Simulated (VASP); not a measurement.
A run of VASP 6.6.1:

File INCAR:

```
  ALGO = Normal
  EDIFF = 1E-7
  EDIFFG = -0.02
  ENCUT = 600
  IBRION = 2
  ISIF = 3
  ISMEAR = 1
  LASPH = T
  LCHARG = F
  LMIXTAU = T
  LREAL = F
  LWAVE = F
  METAGGA = R2SCAN
  NELM = 60
  NSW = 60
  PREC = Accurate
  SIGMA = 0.1
```

Contents of KPOINTS:

```
k-points
0
Gamma
  8 8 6
```

POSCAR

```
CaPb
1.0
    3.5666355947      0.0000000000      0.0000000000
    0.0000000000      3.5666355947      0.0000000000
    0.0000000000      0.0000000000      4.6275118900
Pb Ca
1 1
Direct
    0.5000000000      0.5000000000      0.5000000000
    0.0000000000      0.0000000000      0.0000000000
```

Potentials or basis: VASP PAW PBE potentials, release 64 (Pb_d, Ca_sv).

Run with:

```bash
$ cat potpaw_PBE.64/Pb_d/POTCAR potpaw_PBE.64/Ca_sv/POTCAR > POTCAR
$ mpirun -np 1 vasp_std > vasp.out
```

Hardware: 1 thread of Intel(R) Xeon(R) 6975P-C (Granite Rapids), with other jobs on the host.

Q: How long does it take, and how much memory?

A: It took 7.9 min on 1 thread of Intel(R) Xeon(R) 6975P-C (Granite Rapids) (shared host), peak memory 0.23 GiB. Counts: scf iterations 54, k points 60, ion steps 4.
